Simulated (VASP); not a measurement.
# YZn (Fm-3m) in VASP: settings compared, part 2 of 2

VASP 6.6.1. Earlier steps stand in the parts before.

## 6. Relaxation of cell and atoms, BLYP+D3(BJ)

This run uses another cell than the first one, of 26.01 Å³/atom.

The input, INCAR:

```
SYSTEM = YZn
PREC = Accurate ; ENCUT = 500
EDIFF = 1E-7 ; ISMEAR = 0
SIGMA = 0.1 ; LREAL = .False.
LASPH = .True. ; NELM = 120
ALGO = Normal ; ISIF = 3
LWAVE = .False. ; LCHARG = .False.
GGA = B5 ; ALDAX = 1.0
AGGAX = 1.0 ; AGGAC = 1.0
ALDAC = 0.0 ; IVDW = 12
VDW_S6 = 1.0 ; VDW_S8 = 2.6996
VDW_A1 = 0.4298 ; VDW_A2 = 4.2359
IBRION = 2 ; NSW = 80
EDIFFG = -0.05 ; GGA_COMPAT = .False.
NELMIN = 4
```

The input, KPOINTS:

```
regular mesh
0
Gamma
  10 10 10
  0 0 0
```

The input, POSCAR:

```
YZn
1.0
    0.0000000000      2.9629870000      2.9629870000
    2.9629870000      0.0000000000      2.9629870000
    2.9629870000      2.9629870000      0.0000000000
Y Zn
1 1
Direct
    0.0000000000      0.0000000000      0.0000000000
    0.5000000000      0.5000000000      0.5000000000
```

Potentials or basis: VASP PAW PBE potentials, release 64 (Y_sv, Zn).

The run is started by

```bash
$ cat potpaw_PBE.64/Y_sv/POTCAR potpaw_PBE.64/Zn/POTCAR > POTCAR
$ mpirun -np 1 vasp_std > vasp.out
```

It took 79 s on 1 thread of Intel Xeon 6975P-C (Granite Rapids), shared host; peak memory 0.23 GiB.

Results (log left out):

| Item | Value |
| --- | --- |
| Free energy | -7.8362 eV |
| Relaxed volume | 24.62 Å³/atom |
| Relaxed cell | a = 4.114 Å, b = 4.114 Å, c = 4.114 Å, α = 60.00°, β = 60.00°, γ = 60.00° |
| Space group after relaxing (to 0.1 Å) | Fm-3m (No. 225) |
| Energy gained by relaxing | 13.0 meV/atom |
| Ionic steps | 3 |
| Pressure after relaxing | 0.0 GPa |
| Band gap on the k mesh | zero (an odd number of electrons rules out a gap without spin polarisation) |
| Dispersion energy per atom | -0.822 eV |

Step by step:
| step | energy change (eV) | largest force (eV/Å) | pressure (GPa) | volume (Å³) |
| --- | --- | --- | --- | --- |
| 1 | 0.0000 | 0.0000 | -2.85 | 52.03 |
| 2 | -0.0245 | 0.0000 | 0.74 | 48.62 |
| 3 | -0.0259 | 0.0000 | 0.00 | 49.23 |

Final structure:
```cif
data_structure
_symmetry_space_group_name_H-M 'P 1'
_symmetry_Int_Tables_number 1
_cell_length_a 4.1139
_cell_length_b 4.1139
_cell_length_c 4.1139
_cell_angle_alpha 60.000
_cell_angle_beta 60.000
_cell_angle_gamma 60.000
_cell_volume 49.23
loop_
_atom_site_label
_atom_site_type_symbol
_atom_site_fract_x
_atom_site_fract_y
_atom_site_fract_z
_atom_site_occupancy
Y1 Y 0.00000 0.00000 0.00000 1
Zn1 Zn 0.50000 0.50000 0.50000 1
```

Levels at points of the mesh, in eV from the Fermi level:
```csv
k point,band 8,band 9,band 10,band 11,band 12,band 13,band 14,band 15
"(0.00, 0.00, 0.00)",-7.41,-7.41,-6.63,1.65,1.65,1.65,2.69,2.69
"(0.50, 0.00, 0.00)",-7.32,-7.32,-3.58,-2.73,0.02,0.02,3.44,3.44
"(0.50, 0.50, 0.00)",-7.29,-7.29,-4.45,-0.67,0.07,2.60,2.60,3.52
```

Caveat: the PAW data sets were made with another functional, which shifts forces and pressure a little.

## 7. Relaxation of cell and atoms, PBEsol

This run uses another cell than the first one, of 26.01 Å³/atom.

The input, INCAR:

```
ALGO = Normal
EDIFF = 1E-7
EDIFFG = -0.05
ENCUT = 500
GGA = PS
GGA_COMPAT = False
IBRION = 2
ISIF = 3
ISMEAR = 0
LASPH = True
LCHARG = False
LREAL = False
LWAVE = False
NELM = 120
NELMIN = 4
NSW = 80
PREC = Accurate
SIGMA = 0.1
```

The input, KPOINTS:

```
k-points
0
Gamma
  10 10 10
```

POSCAR is that of step 6.

Potentials or basis: VASP PAW PBE potentials, release 64 (Y_sv, Zn).

The run is started by

```bash
$ cat potpaw_PBE.64/Y_sv/POTCAR potpaw_PBE.64/Zn/POTCAR > POTCAR
$ mpirun -np 1 vasp_std > vasp.out
```

OUTCAR:

```text
EDIFF = 1E-7
   EDIFFG = -0.05
   ENCUT = 500
   GGA = PS
   IBRION = 2
   ISIF = 3
   ISMEAR = 0
   LASPH = True
   LREAL = False
   NELM = 120
   NELMIN = 4
   NSW = 80
   PREC = Accurate

 ion  position               nearest neighbor table
   1  0.000  0.000  0.000-   2 2.96   2 2.96   2 2.96   2 2.96   2 2.96   2 2.96
   2  0.500  0.500  0.500-   1 2.96   1 2.96   1 2.96   1 2.96   1 2.96   1 2.96

  LATTYP: Found a face centered cubic cell.
 ALAT       =     5.9259740000

  Lattice vectors:

 A1 = (   0.0000000000,   2.9629870000,   2.9629870000)
 A2 = (   2.9629870000,   0.0000000000,   2.9629870000)
 A3 = (   2.9629870000,   2.9629870000,   0.0000000000)

Analysis of symmetry for initial positions (statically):
=====================================================================
 Subroutine PRICEL returns:
 Original cell was already a primitive cell.

 Routine SETGRP: Setting up the symmetry group for a
[... 191 lines left out ...]
     12       3.8408      0.00000
     13       3.8408      0.00000
     14       4.8400      0.00000
[... 486 lines left out ...]
--------------------------------------- Ionic step        3  -------------------------------------------

 number of electron      23.0000005 magnetization

 Free energy of the ion-electron system (eV)
  ---------------------------------------------------
  ext. energy  EPLUGINS =         0.00000000
  ---------------------------------------------------
  free energy    TOTEN  =        -8.51245068 eV

  energy without entropy =       -8.50236246  energy(sigma->0) =       -8.50740657

 E-fermi :   2.4528     XC(G=0): -10.0766

 val. band max:        2.4365518337   @ k =   0.5000   0.1000   0.0000
 cond. band min:       2.4808843020   @ k =   0.5000   0.5000   0.0000
 fundamental gap:      0.0443324683
 Fermi energy:         2.4528063819

 k-point     1 :       0.0000    0.0000    0.0000
  band No.  band energies     occupation
      1     -40.2130      2.00000
      2     -20.1574      2.00000
      3     -20.1574      2.00000
      4     -20.1574      2.00000
      5      -4.8625      2.00000
      6      -4.8625      2.00000
      7      -4.7635      2.00000
      8      -4.7635      2.00000
      9      -4.7635      2.00000
     10      -4.1846      2.00000
     11       4.1359      0.00000
     12       4.1359      0.00000
     13       4.1359      0.00000
     14       5.2199      0.00000
[... 444 lines left out ...]
  FREE ENERGIE OF THE ION-ELECTRON SYSTEM (eV)
  ---------------------------------------------------
  free  energy   TOTEN  =        -8.5124506806 eV

  energy  without entropy=       -8.5023624560  energy(sigma->0) =       -8.50740657

 reached required accuracy - stopping structural energy minimisation
```

OSZICAR:

```text
N       E                     dE             d eps       ncg     rms          rms(c)
DAV:   1     0.103759763041E+03    0.10376E+03   -0.11646E+04  1410   0.170E+03
DAV:   2    -0.440019060556E+01   -0.10816E+03   -0.10685E+03  1543   0.324E+02
[... 32 lines left out ...]
DAV:   5    -0.851238901291E+01   -0.14929E-03   -0.34100E-04  1641   0.139E-01    0.121E-01
DAV:   6    -0.851245076687E+01   -0.61754E-04   -0.41639E-04  2332   0.103E-01    0.321E-02
DAV:   7    -0.851245159146E+01   -0.82459E-06   -0.10957E-05  1680   0.242E-02    0.248E-02
DAV:   8    -0.851245074941E+01    0.84205E-06   -0.20433E-06  1502   0.154E-02    0.431E-03
DAV:   9    -0.851245046638E+01    0.28303E-06   -0.42070E-07  1711   0.638E-03    0.375E-03
DAV:  10    -0.851245066627E+01   -0.19989E-06   -0.11056E-07  1034   0.334E-03    0.845E-04
DAV:  11    -0.851245068063E+01   -0.14360E-07   -0.10428E-08   754   0.899E-04
   3 F= -.85124507E+01 E0= -.85074066E+01  d E =-.210354E-01
```

CONTCAR:

```text
YZn
   1.00000000000000
    -0.0000000000000000    2.9145432144605041    2.9145432144605041
     2.9145432144605041   -0.0000000000000000    2.9145432144605041
     2.9145432144605041    2.9145432144605041    0.0000000000000000
  Y               Zn
     1     1
Direct
     0.0000000000000000    0.0000000000000000    0.0000000000000000
     0.5000000000000000    0.5000000000000000    0.5000000000000000

  0.00000000E+00  0.00000000E+00  0.00000000E+00
  0.00000000E+00  0.00000000E+00  0.00000000E+00
```

Run time: 49 s. Hardware: 1 thread of Intel Xeon 6975P-C (Granite Rapids), shared host; peak memory 0.22 GiB.

Results:

- Free energy: -8.5125 eV
- Relaxed volume: 24.76 Å³/atom
- Relaxed cell: a = 4.122 Å, b = 4.122 Å, c = 4.122 Å, α = 60.00°, β = 60.00°, γ = 60.00°
- Space group after relaxing (to 0.1 Å): Fm-3m (No. 225)
- Energy gained by relaxing: 10.5 meV/atom
- Ionic steps: 3
- Pressure after relaxing: 0.0 GPa
- Band gap on the k mesh: zero (an odd number of electrons rules out a gap without spin polarisation)

The path:
```
step  energy change (eV)  largest force (eV/Å)  pressure (GPa)  volume (Å³)
   1              0.0000                0.0000           -2.58        52.03
   2             -0.0198                0.0000            0.70        48.94
   3             -0.0210                0.0000            0.00        49.52
```

Final structure:
```xyz
2
Lattice="0.0000 2.9145 2.9145 2.9145 0.0000 2.9145 2.9145 2.9145 0.0000" Properties=species:S:1:pos:R:3 pbc="T T T"
Y     0.0000    0.0000    0.0000
Zn    2.9145    2.9145    2.9145
```

Caveat: the PAW data sets were made with another functional, which shifts forces and pressure a little.

## 8. Overview

| task | level | potentials or basis | cell | gap on the mesh (eV) | pressure (GPa) | relaxed volume (Å³/atom) |
| --- | --- | --- | --- | --- | --- | --- |
| single point | LDA | VASP PAW LDA potentials, release 64 (Y_sv, Zn) | a = 4.072 Å, angles 60.0°, 2 atoms | none | 0.1 | - |
| single point | BLYP+D3(BJ) | VASP PAW PBE potentials, release 64 (Y_sv, Zn) | a = 4.111 Å, angles 60.0°, 2 atoms | none | 0.1 | - |
| single point | PBEsol | VASP PAW PBE potentials, release 64 (Y_sv, Zn) | a = 4.122 Å, angles 60.0°, 2 atoms | none | 0.0 | - |
| relaxation of cell and atoms | LDA | VASP PAW LDA potentials, release 64 (Y_sv, Zn) | relaxed from a = 4.190 Å, angles 60.0°, 2 atoms | none | 0.0 | 23.90 |
| relaxation of cell and atoms | BLYP+D3(BJ) | VASP PAW PBE potentials, release 64 (Y_sv, Zn) | relaxed from a = 4.190 Å, angles 60.0°, 2 atoms | none | 0.0 | 24.62 |
| relaxation of cell and atoms | PBEsol | VASP PAW PBE potentials, release 64 (Y_sv, Zn) | relaxed from a = 4.190 Å, angles 60.0°, 2 atoms | none | 0.0 | 24.76 |

Alike in all rows: no spin polarisation; k mesh 10 × 10 × 10; cutoff (eV) 500; smearing gaussian 0.1 eV.

Caveats: the PAW data sets were made with another functional, which shifts forces and pressure a little (at least some runs).

Absolute energies hang on the potentials; compare differences alone.
